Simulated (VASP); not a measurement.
# CrSBr (Pmmn) in VASP: single point with PBE

Aim: the single point of CrSBr with PBE.

All numbers are computed with VASP 6.6.1; they aren't measurements. Logs are shortened: lines on timing, memory, paths and dates and some standing lists are left out, and cuts for length are marked.

### Step 1. The cell of the first run

It takes space group Pmmn (No. 59, orthorhombic). Conventional cell: a = 3.540 Å, b = 4.755 Å, c = 8.394 Å, α = 90.00°, β = 90.00°, γ = 90.00°. Cr (site symmetry mm2) has 4 S at 2.39 to 2.42 Å and 2 Br at 2.51 Å within 3.2 Å. Within 3.2 Å of S (site symmetry mm2) lie 4 Cr at 2.39 to 2.42 Å and 4 S at 3.19 Å. Br (site symmetry mm2) has 2 Cr at 2.51 Å and 1 S at 3.40 Å within 3.4 Å.

### Step 2. Single point, PBE, collinear spin, antiferromagnetic start

The input, INCAR:

```
ALGO = Fast ; EDIFF = 1E-6
ENCUT = 520 ; GGA = PE
ISIF = 2 ; ISMEAR = 0
ISPIN = 2 ; LASPH = True
LCHARG = False ; LMAXMIX = 4
LORBIT = 11 ; LREAL = False
LWAVE = False ; MAGMOM = 3 -3 0 0 0 0
NBANDS = 38 ; NELM = 150
PREC = Accurate ; SIGMA = 0.1
```

The input, KPOINTS:

```
k-points
0
Gamma
  6 4 2
```

The input, POSCAR:

```
CrSBr
1.0
    3.5404560000      0.0000000000      0.0000000000
    0.0000000000      4.7554720000      0.0000000000
    0.0000000000      0.0000000000      8.3940420000
Cr S Br
2 2 2
Direct
    0.5000000000      0.0000000000      0.8787430000
    0.0000000000      0.5000000000      0.1212570000
    0.5000000000      0.5000000000      0.9295010000
    0.0000000000      0.0000000000      0.0704990000
    0.0000000000      0.0000000000      0.6659580000
    0.5000000000      0.5000000000      0.3340420000
```

Potentials or basis: VASP PAW PBE potentials, release 64 (Cr_pv, S, Br).

Run with:

```console
$ cat potpaw_PBE.64/Cr_pv/POTCAR potpaw_PBE.64/S/POTCAR potpaw_PBE.64/Br/POTCAR > POTCAR
$ mpirun -np 1 vasp_std > vasp.out
```

OUTCAR:

```text
EDIFF = 1E-6
   ENCUT = 520
   GGA = PE
   ISIF = 2
   ISMEAR = 0
   ISPIN = 2
   LASPH = True
   LORBIT = 11
   LREAL = False
   NELM = 150
   PREC = Accurate

 ion  position               nearest neighbor table
   1  0.500  0.000  0.879-   4 2.39   4 2.39   3 2.42   3 2.42   5 2.51   5 2.51
   2  0.000  0.500  0.121-   3 2.39   3 2.39   4 2.42   4 2.42   6 2.51   6 2.51
   3  0.500  0.500  0.930-   2 2.39   2 2.39   1 2.42   1 2.42
   4  0.000  0.000  0.070-   1 2.39   1 2.39   2 2.42   2 2.42
   5  0.000  0.000  0.666-   1 2.51   1 2.51
   6  0.500  0.500  0.334-   2 2.51   2 2.51

  LATTYP: Found a simple orthorhombic cell.
 ALAT       =     3.5404560000
 B/A-ratio  =     1.3431806524
 C/A-ratio  =     2.3708929019

  Lattice vectors:

 A1 = (   3.5404560000,   0.0000000000,   0.0000000000)
 A2 = (   0.0000000000,   4.7554720000,   0.0000000000)
 A3 = (   0.0000000000,   0.0000000000,   8.3940420000)

Analysis of symmetry for initial positions (statically):
=====================================================================
 Subroutine PRICEL returns:
 Original cell was already a primitive cell.

 Routine SETGRP: Setting up the symmetry group for a
 simple orthorhombic supercell.

 Subroutine GETGRP returns: Found  8 space group operations
 (whereof  4 operations were pure point group operations)
 out of a pool of  8 trial point group operations.

The static configuration has the point symmetry C_2v.
 The point group associated with its full space group is D_2h.

Analysis of symmetry for dynamics (positions and initial velocities):
=====================================================================
 Subroutine PRICEL returns:
 Original cell was already a primitive cell.

 Routine SETGRP: Setting up the symmetry group for a
 simple orthorhombic supercell.

 Subroutine GETGRP returns: Found  8 space group operations
 (whereof  4 operations were pure point group operations)
 out of a pool of  8 trial point group operations.

The dynamic configuration has the point symmetry C_2v.
 The point group associated with its full space group is D_2h.

Analysis of structural, dynamic, and magnetic symmetry:
=====================================================================
 Subroutine PRICEL returns:
 Original cell was already a primitive cell.

 Routine SETGRP: Setting up the symmetry group for a
 simple orthorhombic supercell.

 Subroutine GETGRP returns: Found  8 space group operations
[... 145 lines left out ...]
  energy-cutoff  :      520.00
  volume of cell :      141.33
 maximum number of plane-waves:      3834
 NGX is ok and might be reduce to    28
   NGX = 13   NGY = 17   NGZ = 31

 number of electron      49.9999989 magnetization       0.0000000

 number of electron      49.9999989 magnetization      -0.0000000

 Free energy of the ion-electron system (eV)
  ---------------------------------------------------
  ext. energy  EPLUGINS =         0.00000000
  ---------------------------------------------------
  free energy    TOTEN  =       -35.06105475 eV

  energy without entropy =      -35.06105449  energy(sigma->0) =      -35.06105462

 E-fermi :   3.0365     XC(G=0):  -9.0024

 val. band max:        2.7326152098   @ k =   0.0000   0.0000   0.0000
 cond. band min:       3.3476450070   @ k =   0.0000   0.0000   0.5000
 fundamental gap:      0.6150297972
 Fermi energy:         3.0365399527

 spin component 1

 k-point     1 :       0.0000    0.0000    0.0000
  band No.  band energies     occupation
      1     -41.2734      1.00000
      2     -41.2207      1.00000
      3     -41.1954      1.00000
      4     -38.3936      1.00000
      5     -38.3716      1.00000
      6     -38.3335      1.00000
[... 949 lines left out ...]
     36      10.1339      0.00000
     37      10.8939      0.00000
 Fermi energy:         3.0365399527

 spin component 2

 k-point     1 :       0.0000    0.0000    0.0000
  band No.  band energies     occupation
      1     -41.2734      1.00000
      2     -41.2207      1.00000
      3     -41.1954      1.00000
      4     -38.3936      1.00000
      5     -38.3716      1.00000
      6     -38.3335      1.00000
[... 949 lines left out ...]
     36      10.1340      0.00000
     37      10.8945      0.00000
 [bands above 37 left out]

------------------------ aborting loop because EDIFF is reached ----------------------------------------

  FORCE on cell =-STRESS in cart. coord.  units (eV):
  Direction    XX          YY          ZZ          XY          YZ          ZX
  --------------------------------------------------------------------------------------
  -------------------------------------------------------------------------------------
  Total        0.1097765      0.3154118      0.1448863      0.0000000      0.0000000      0.0000000
  in kB        1.2445035      3.5757282      1.6425320      0.0000000      0.0000000      0.0000000
  external PRESSURE =       2.1542546 kB  Pullay stress =       0.0000000 kB

 VOLUME and BASIS-vectors are now :
 -----------------------------------------------------------------------------
  energy-cutoff  :      520.00
  volume of cell :      141.33
      direct lattice vectors                 reciprocal lattice vectors
     3.540456000  0.000000000  0.000000000     0.282449492  0.000000000  0.000000000
     0.000000000  4.755472000  0.000000000     0.000000000  0.210284069  0.000000000
     0.000000000  0.000000000  8.394042000     0.000000000  0.000000000  0.119132118

 POSITION                                       TOTAL-FORCE (eV/Angst)
 -----------------------------------------------------------------------------------
      1.77023      0.00000      7.37621         0.000000      0.000000      0.090180
      0.00000      2.37774      1.01784         0.000000      0.000000     -0.090180
      1.77023      2.37774      7.80227         0.000000      0.000000      0.108941
      0.00000      0.00000      0.59177         0.000000      0.000000     -0.108941
      0.00000      0.00000      5.59008         0.000000      0.000000      0.012530
      1.77023      2.37774      2.80396         0.000000      0.000000     -0.012530
 -----------------------------------------------------------------------------------
    total drift:                                0.000000     -0.000000      0.000000

  FREE ENERGIE OF THE ION-ELECTRON SYSTEM (eV)
  ---------------------------------------------------
  free  energy   TOTEN  =       -35.0610547477 eV

  energy  without entropy=      -35.0610544915  energy(sigma->0) =      -35.06105462

 total charge

# of ion       s       p       d       tot
------------------------------------------
    1        0.273   6.262   4.056  10.590
    2        0.273   6.262   4.056  10.590
    3        1.331   2.410   0.000   3.741
    4        1.331   2.410   0.000   3.741
    5        1.614   3.238   0.021   4.873
    6        1.614   3.238   0.021   4.873
--------------------------------------------------
tot          6.436  23.819   8.153  38.409

 magnetization (x)

# of ion       s       p       d       tot
------------------------------------------
    1        0.023   0.025   2.771   2.819
    2       -0.023  -0.025  -2.771  -2.819
    3       -0.001   0.019   0.000   0.019
    4        0.001  -0.019   0.000  -0.019
    5        0.000  -0.007   0.005  -0.002
    6       -0.000   0.007  -0.005   0.002
--------------------------------------------------
tot          0.000   0.000   0.000   0.000
```

OSZICAR:

```text
N       E                     dE             d eps       ncg     rms          rms(c)
DAV:   1     0.460877399758E+03    0.46088E+03   -0.24735E+04  3968   0.123E+03
DAV:   2     0.275824942260E+01   -0.45812E+03   -0.43126E+03  3944   0.328E+02
DAV:   3    -0.376654173685E+02   -0.40424E+02   -0.39617E+02  4252   0.992E+01
DAV:   4    -0.386666209159E+02   -0.10012E+01   -0.99866E+00  4380   0.160E+01
DAV:   5    -0.386920844342E+02   -0.25464E-01   -0.25460E-01  5186   0.242E+00    0.201E+01
RMM:   6    -0.373840143222E+02    0.13081E+01   -0.33672E+01  3923   0.333E+01    0.208E+01
RMM:   7    -0.350905549687E+02    0.22935E+01   -0.52386E+00  3738   0.151E+01    0.797E+00
RMM:   8    -0.350339753655E+02    0.56580E-01   -0.36905E-01  4439   0.274E+00    0.395E+00
RMM:   9    -0.350618538778E+02   -0.27879E-01   -0.18571E-01  4318   0.182E+00    0.115E+00
RMM:  10    -0.350597683158E+02    0.20856E-02   -0.33469E-02  4210   0.105E+00    0.508E-01
RMM:  11    -0.350607085792E+02   -0.94026E-03   -0.61673E-03  4510   0.459E-01    0.187E-01
RMM:  12    -0.350608825011E+02   -0.17392E-03   -0.20404E-03  4951   0.209E-01    0.142E-01
RMM:  13    -0.350609938204E+02   -0.11132E-03   -0.54814E-04  5121   0.103E-01    0.804E-02
RMM:  14    -0.350610373538E+02   -0.43533E-04   -0.21899E-04  5166   0.687E-02    0.321E-02
RMM:  15    -0.350610506176E+02   -0.13264E-04   -0.93504E-05  5819   0.353E-02    0.211E-02
RMM:  16    -0.350610538992E+02   -0.32816E-05   -0.26904E-05  5608   0.162E-02    0.176E-02
RMM:  17    -0.350610547477E+02   -0.84851E-06   -0.58088E-06  4230   0.819E-03
   1 F= -.35061055E+02 E0= -.35061055E+02  d E =-.256215E-06  mag=    -0.0000
```

Wall time 2.9 min (1 thread of AMD EPYC 9R45 (Zen 5), shared host); peak memory 0.37 GiB.

What came out:

```yaml
Free_energy: -35.0611 eV
Pressure: 0.2 GPa
Largest_force: 0.109 eV/Å
Band_gap_on_the_k_mesh: 0.61 eV (least direct gap 0.62 eV)
Net_moment: 0.00 μB per cell
Site_moments: Cr +2.82, -2.82; S +0.02, -0.02; Br -0.00, +0.00 μB
Valence_electrons_inside_the_program's_atomic_spheres: Cr 10.59; S 3.74; Br 4.87
```

Forces on the atoms (eV/Å):
```
Cr   0.000  0.000  0.090
Cr   0.000  0.000 -0.090
S    0.000  0.000  0.109
S    0.000  0.000 -0.109
Br   0.000  0.000  0.013
Br   0.000  0.000 -0.013
```

Levels at points of the mesh, in eV from the valence-band top:
Spin up:
```tsv
k point	band 21	band 22	band 23	band 24	band 25	band 26	band 27	band 28	band 29	band 30
(0.00, 0.00, 0.00)	-1.18	-0.75	-0.66	-0.45	0.00	0.62	1.62	1.91	2.15	2.20
(0.50, 0.00, 0.00)	-1.81	-1.63	-0.79	-0.65	-0.31	0.70	1.86	1.98	2.03	2.06
(0.00, 0.50, 0.00)	-1.50	-1.45	-0.88	-0.30	-0.21	1.51	1.58	2.42	2.66	3.16
(0.50, 0.50, 0.00)	-1.79	-1.79	-0.69	-0.63	-0.32	1.46	2.39	2.47	2.66	2.71
(0.00, 0.00, 0.50)	-1.18	-0.88	-0.65	-0.53	-0.04	0.61	1.64	1.91	2.17	2.25
(0.50, 0.00, 0.50)	-1.82	-1.63	-0.79	-0.65	-0.29	0.73	1.86	1.96	2.05	2.05
(0.00, 0.50, 0.50)	-1.26	-0.94	-0.78	-0.45	-0.21	1.52	1.57	2.37	2.56	3.16
(0.50, 0.50, 0.50)	-1.69	-1.65	-0.69	-0.63	-0.37	1.34	2.27	2.47	2.64	2.74
```
Spin down:
| k point | band 22 | band 23 | band 24 | band 25 | band 26 | band 27 | band 28 | band 29 |
| --- | --- | --- | --- | --- | --- | --- | --- | --- |
| (0.00, 0.00, 0.00) | -0.75 | -0.66 | -0.45 | 0.00 | 0.62 | 1.62 | 1.91 | 2.15 |
| (0.50, 0.00, 0.00) | -1.63 | -0.79 | -0.65 | -0.31 | 0.70 | 1.86 | 1.98 | 2.03 |
| (0.00, 0.50, 0.00) | -1.45 | -0.88 | -0.30 | -0.21 | 1.51 | 1.58 | 2.42 | 2.66 |
| (0.50, 0.50, 0.00) | -1.79 | -0.69 | -0.63 | -0.32 | 1.46 | 2.39 | 2.47 | 2.66 |
| (0.00, 0.00, 0.50) | -0.88 | -0.65 | -0.53 | -0.04 | 0.61 | 1.64 | 1.91 | 2.17 |
| (0.50, 0.00, 0.50) | -1.63 | -0.79 | -0.65 | -0.29 | 0.73 | 1.86 | 1.96 | 2.05 |
| (0.00, 0.50, 0.50) | -0.94 | -0.78 | -0.45 | -0.21 | 1.52 | 1.57 | 2.37 | 2.56 |
| (0.50, 0.50, 0.50) | -1.65 | -0.69 | -0.63 | -0.37 | 1.34 | 2.27 | 2.47 | 2.64 |

Caveat: semilocal functionals underestimate gaps, and a narrow one can read as zero.
